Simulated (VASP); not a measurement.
# TiRe (Pm-3m) in VASP: single point with PBEsol

Aim: the single point of TiRe with PBEsol.

All numbers are computed with VASP 6.6.1; they aren't measurements. Logs are shortened: lines on timing, memory, paths and dates and some standing lists are left out, and cuts for length are marked.

## 1. The cell of the first run

Symmetry: Pm-3m, No. 221, cubic system. Conventional cell: a = 3.118 Å, b = 3.118 Å, c = 3.118 Å, α = 90.00°, β = 90.00°, γ = 90.00°. Ti (site symmetry m-3m) has 8 Re at 2.70 Å and 6 Ti at 3.12 Å within 3.6 Å. Within 3.6 Å of Re (site symmetry m-3m) lie 8 Ti at 2.70 Å and 6 Re at 3.12 Å.

## 2. Single point, PBEsol, collinear spin, ferromagnetic start

INCAR reads:

```
SYSTEM = TiRe
  PREC = Accurate
  ENCUT = 520
  EDIFF = 1E-6
  ISMEAR = -1
  SIGMA = 0.1
  LREAL = .False.
  LASPH = .True.
  NELM = 150
  ALGO = Normal
  ISIF = 2
  LWAVE = .False.
  LCHARG = .False.
  ISPIN = 2
  MAGMOM = 1.4 1.4
  LORBIT = 11
  NUPDOWN = 2.8
  LMAXMIX = 4
  GGA = PS
  NBANDS = 20
```

KPOINTS reads:

```
regular mesh
0
Gamma
  11 11 11
  0 0 0
```

POSCAR reads:

```
TiRe
1.0
    3.1180000000      0.0000000000      0.0000000000
    0.0000000000      3.1180000000      0.0000000000
    0.0000000000      0.0000000000      3.1180000000
Ti Re
1 1
Direct
    0.5000000000      0.5000000000      0.5000000000
    0.0000000000      0.0000000000      0.0000000000
```

Potentials or basis: VASP PAW PBE potentials, release 64 (Ti_sv, Re).

The run is started by

```bash
> cat potpaw_PBE.64/Ti_sv/POTCAR potpaw_PBE.64/Re/POTCAR > POTCAR
> mpirun -np 1 vasp_std > vasp.out
```

OUTCAR:

```text
SYSTEM = TiRe
   PREC = Accurate
   ENCUT = 520
   EDIFF = 1E-6
   ISMEAR = -1
   LREAL = .False.
   LASPH = .True.
   NELM = 150
   ISIF = 2
   ISPIN = 2
   LORBIT = 11
   NUPDOWN = 2.8
   GGA = PS

 ion  position               nearest neighbor table
   1  0.500  0.500  0.500-   2 2.70   2 2.70   2 2.70   2 2.70   2 2.70   2 2.70   2 2.70   2 2.70

   2  0.000  0.000  0.000-   1 2.70   1 2.70   1 2.70   1 2.70   1 2.70   1 2.70   1 2.70   1 2.70

  LATTYP: Found a simple cubic cell.
 ALAT       =     3.1180000000

  Lattice vectors:

 A1 = (   3.1180000000,   0.0000000000,   0.0000000000)
 A2 = (   0.0000000000,   3.1180000000,   0.0000000000)
 A3 = (   0.0000000000,   0.0000000000,   3.1180000000)

Analysis of symmetry for initial positions (statically):
=====================================================================
 Subroutine PRICEL returns:
 Original cell was already a primitive cell.

 Routine SETGRP: Setting up the symmetry group for a
 simple cubic supercell.

 Subroutine GETGRP returns: Found 48 space group operations
 (whereof 48 operations were pure point group operations)
 out of a pool of 48 trial point group operations.

The static configuration has the point symmetry O_h .

Analysis of symmetry for dynamics (positions and initial velocities):
=====================================================================
 Subroutine PRICEL returns:
 Original cell was already a primitive cell.

 Routine SETGRP: Setting up the symmetry group for a
 simple cubic supercell.

 Subroutine GETGRP returns: Found 48 space group operations
 (whereof 48 operations were pure point group operations)
 out of a pool of 48 trial point group operations.

The dynamic configuration has the point symmetry O_h .

Analysis of structural, dynamic, and magnetic symmetry:
=====================================================================
 Subroutine PRICEL returns:
 Original cell was already a primitive cell.

 Routine SETGRP: Setting up the symmetry group for a
 simple cubic supercell.

 Subroutine GETGRP returns: Found 48 space group operations
 (whereof 48 operations were pure point group operations)
 out of a pool of 48 trial point group operations.

The overall configuration has the point symmetry O_h .

 Subroutine INISYM returns: Found 48 space group operations
 (whereof 48 operations are pure point group operations),
 and found     1 'primitive' translations

----------------------------------------------------------------------------------------

                                     Primitive cell

  volume of cell :      30.3130

  direct lattice vectors                    reciprocal lattice vectors
     3.118000000  0.000000000  0.000000000     0.320718409  0.000000000  0.000000000
     0.000000000  3.118000000  0.000000000     0.000000000  0.320718409  0.000000000
     0.000000000  0.000000000  3.118000000     0.000000000  0.000000000  0.320718409

  length of vectors
     3.118000000  3.118000000  3.118000000     0.320718409  0.320718409  0.320718409

  position of ions in fractional coordinates (direct lattice)
     0.500000000  0.500000000  0.500000000
     0.000000000  0.000000000  0.000000000

  ion indices of the primitive-cell ions
   primitive index   ion index
                 1           1
                 2           2

----------------------------------------------------------------------------------------

 KPOINTS: regular mesh

Automatic generation of k-mesh.
 Grid dimensions read from file:
 generate k-points for:   11   11   11

 Generating k-lattice:

  Cartesian coordinates                     Fractional coordinates (reciprocal lattice)
     0.029156219  0.000000000  0.000000000     0.090909091  0.000000000  0.000000000
     0.000000000  0.029156219  0.000000000     0.000000000  0.090909091  0.000000000
     0.000000000  0.000000000  0.029156219     0.000000000  0.000000000  0.090909091

  Length of vectors
     0.029156219  0.029156219  0.029156219

  Shift w.r.t. Gamma in fractional coordinates (k-lattice)
     0.000000000  0.000000000  0.000000000

 Subroutine IBZKPT returns following result:
 ===========================================

 Found     56 irreducible k-points:

 Following reciprocal coordinates:
            Coordinates               Weight
  0.000000  0.000000  0.000000      1.000000
  0.090909  0.000000  0.000000      6.000000
  0.181818  0.000000  0.000000      6.000000
  0.272727  0.000000  0.000000      6.000000
  0.363636  0.000000  0.000000      6.000000
  0.454545  0.000000  0.000000      6.000000
[... 16 lines left out ...]
  0.181818  0.090909  0.090909     24.000000
  0.272727  0.090909  0.090909     24.000000
 [... further k-points ...]
   k-points           NKPTS =     56   k-points in BZ     NKDIM =     56   number of bands    NBANDS=     20
   number of dos      NEDOS =    301   number of ions     NIONS =      2
   total plane-waves  NPLWV =  13824
   dimension x,y,z NGX =    24 NGY =   24 NGZ =   24
   dimension x,y,z NGXF=    48 NGYF=   48 NGZF=   48
   ions per type =               1   1
   NGX,Y,Z   is equivalent  to a cutoff of  12.80, 12.80, 12.80 a.u.
   NGXF,Y,Z  is equivalent  to a cutoff of  25.59, 25.59, 25.59 a.u.
 SYSTEM =  TiRe
   PREC   = accura    normal or accurate (medium, high low for compatibility)
   ISTART =      0    job   : 0-new  1-cont  2-samecut
   ICHARG =      2    charge: 1-file 2-atom 10-const
   ISPIN  =      2    spin polarized calculation?
   LNONCOLLINEAR =      F non collinear calculations
   LSORBIT =      F    spin-orbit coupling
   LASPH  =      T    aspherical Exc in radial PAW
   ENCUT  =  520.0 eV  38.22 Ry    6.18 a.u.   5.80  5.80  5.80*2*pi/ulx,y,z
   NELM   =    150;   NELMIN=  2; NELMDL= -5     # of ELM steps
   EDIFF  = 0.1E-05   stopping-criterion for ELM
   LREAL  =      F    real-space projection
   EDIFFG = 0.1E-04   stopping-criterion for IOM
   NSW    =      0    number of steps for IOM
   IBRION =     -1    ionic relax: 0-MD 1-quasi-New 2-CG
   NFREE  =      0    steps in history (QN), initial steepest desc. (CG)
   ISIF   =      2    stress and relaxation
   ISYM   =      2    0-nonsym 1-usesym 2-fastsym
   POTIM  = 0.5000    time-step for ionic-motion
   TEBEG  =    0.0;   TEEND  =   0.0 temperature during run
   PSTRESS=    0.0 pullay stress
   NELECT =      19.0000    total number of electrons
   NUPDOWN=       2.8000    fix difference up-down
   EMIN   =  10.00;   EMAX   =-10.00  energy-range for DOS
   EFERMI =   0.00;   METHOD = LEGACY
   ISMEAR =    -1;   SIGMA  =   0.10  broadening in eV -4-tet -1-fermi 0-gaus
   EFERMI_NEDOS =   21; number of points for ismear=-14 and -15
   IALGO  =     38    algorithm
   IMIX   =      4    mixing-type and parameters
     AMIX     =   0.40;   BMIX     =  1.00
     AMIX_MAG =   1.60;   BMIX_MAG =  1.00
  volume/ion in A,a.u.               =      15.16       102.28
  Fermi-wavevector in a.u.,A,eV,Ry     =   1.401038  2.647578 26.706978  1.962908
  Thomas-Fermi vector in A             =   2.523939
   LORBIT       =     11    0 simple, 1 ext, 2 COOP (PROOUT), +10 PAW based schemes
   GGA     = PS    functional components
   LHFCALC =     F    Hartree Fock is set to
   AEXX    =    0.0000 exact exchange contribution
   IVDW    =     0    specifies the selected vdW correction
   LEPSILON=     F    determine dielectric tensor
   LRPA    =     F    only Hartree local field effects (RPA)
 spin polarized calculation
  energy-cutoff  :      520.00
  volume of cell :       30.31
 maximum number of plane-waves:       837
 NGX is ok and might be reduce to    24
   NGX = 11   NGY = 11   NGZ = 11

 number of electron      18.9999997 magnetization       2.7999999

 Free energy of the ion-electron system (eV)
  ---------------------------------------------------
  ext. energy  EPLUGINS =         0.00000000
  ---------------------------------------------------
  free energy    TOTEN  =       -20.44024043 eV

  energy without entropy =      -20.34024398  energy(sigma->0) =      -20.39024221

 E-fermi :   7.5550     XC(G=0): -12.9557

 val. band max:       10.0915152191   @ k =   0.4545   0.3636   0.0909
 cond. band min:       7.5563041569   @ k =   0.3636   0.2727   0.2727
 fundamental gap:     -2.5352110622
 Fermi energy:        10.1193182474

 spin component 1

 k-point     1 :       0.0000    0.0000    0.0000
  band No.  band energies     occupation
      1     -47.6695      1.00000
      2     -23.9817      1.00000
      3     -23.9817      1.00000
      4     -23.9817      1.00000
      5      -0.0853      1.00000
      6       3.4842      1.00000
[... 12 lines left out ...]
     19      25.3413      0.00000
     20      25.3413      0.00000
[... 507 lines left out ...]
 k-point    24 :       0.2727    0.0909    0.0909
  band No.  band energies     occupation
      1     -47.6524      1.00000
      2     -24.1137      1.00000
      3     -23.9947      1.00000
      4     -23.9946      1.00000
      5       1.6634      1.00000
      6       4.4200      1.00000
[... 12 lines left out ...]
     19      24.4649      0.00000
     20      25.6472      0.00000

 [... further k-points ...]

 spin component 2

 k-point     1 :       0.0000    0.0000    0.0000
  band No.  band energies     occupation
      1     -46.7640      1.00000
      2     -23.0671      1.00000
      3     -23.0671      1.00000
      4     -23.0671      1.00000
      5       0.8121      1.00000
      6       4.2621      1.00000
[... 12 lines left out ...]
     19      26.2419      0.00000
     20      26.2420      0.00000
[... 507 lines left out ...]
 k-point    24 :       0.2727    0.0909    0.0909
  band No.  band energies     occupation
      1     -46.7471      1.00000
      2     -23.1987      1.00000
      3     -23.0799      1.00000
      4     -23.0798      1.00000
      5       2.5527      1.00000
      6       5.1873      1.00000
[... 12 lines left out ...]
     19      25.3196      0.00000
     20      26.5151      0.00000

 [... further k-points ...]

------------------------ aborting loop because EDIFF is reached ----------------------------------------

  FORCE on cell =-STRESS in cart. coord.  units (eV):
  Direction    XX          YY          ZZ          XY          YZ          ZX
  --------------------------------------------------------------------------------------
  -------------------------------------------------------------------------------------
  Total        1.2982832      1.2982832      1.2982832     -0.0000000     -0.0000000      0.0000000
  in kB       68.6201559     68.6201559     68.6201559     -0.0000000     -0.0000000      0.0000000
  external PRESSURE =      68.6201559 kB  Pullay stress =       0.0000000 kB

 VOLUME and BASIS-vectors are now :
 -----------------------------------------------------------------------------
  energy-cutoff  :      520.00
  volume of cell :       30.31
      direct lattice vectors                 reciprocal lattice vectors
     3.118000000  0.000000000  0.000000000     0.320718409  0.000000000  0.000000000
     0.000000000  3.118000000  0.000000000     0.000000000  0.320718409  0.000000000
     0.000000000  0.000000000  3.118000000     0.000000000  0.000000000  0.320718409

 POSITION                                       TOTAL-FORCE (eV/Angst)
 -----------------------------------------------------------------------------------
      1.55900      1.55900      1.55900         0.000000      0.000000      0.000000
      0.00000      0.00000      0.00000         0.000000      0.000000      0.000000
 -----------------------------------------------------------------------------------
    total drift:                                0.000000      0.000000     -0.000000

  FREE ENERGIE OF THE ION-ELECTRON SYSTEM (eV)
  ---------------------------------------------------
  free  energy   TOTEN  =       -20.4402404350 eV

  energy  without entropy=      -20.3402439840  energy(sigma->0) =      -20.39024221

 total charge

# of ion       s       p       d       tot
------------------------------------------
    1        2.245   6.188   2.047  10.480
    2        0.629   0.480   4.861   5.970
--------------------------------------------------
tot          2.874   6.669   6.908  16.450

 magnetization (x)

# of ion       s       p       d       tot
------------------------------------------
    1        0.017   0.076   0.940   1.032
    2        0.032   0.189   1.085   1.305
--------------------------------------------------
tot          0.049   0.264   2.024   2.337
```

Wall time 62 s (1 thread of AMD EPYC 7R43 (Zen 3), shared host); peak memory 0.15 GiB.

Results:

```yaml
Free_energy: -20.4402 eV
Pressure: 6.9 GPa
Net_moment: 2.80 μB per cell
Site_moments: Ti +1.03; Re +1.30 μB
Valence_electrons_inside_the_program's_atomic_spheres: Ti 10.48; Re 5.97
```

Caveat: the PAW data sets were made with another functional, which shifts forces and pressure a little; spin-orbit coupling is left out, which moves the levels of the heavy elements; the total moment is fixed, so each spin has its own Fermi level.
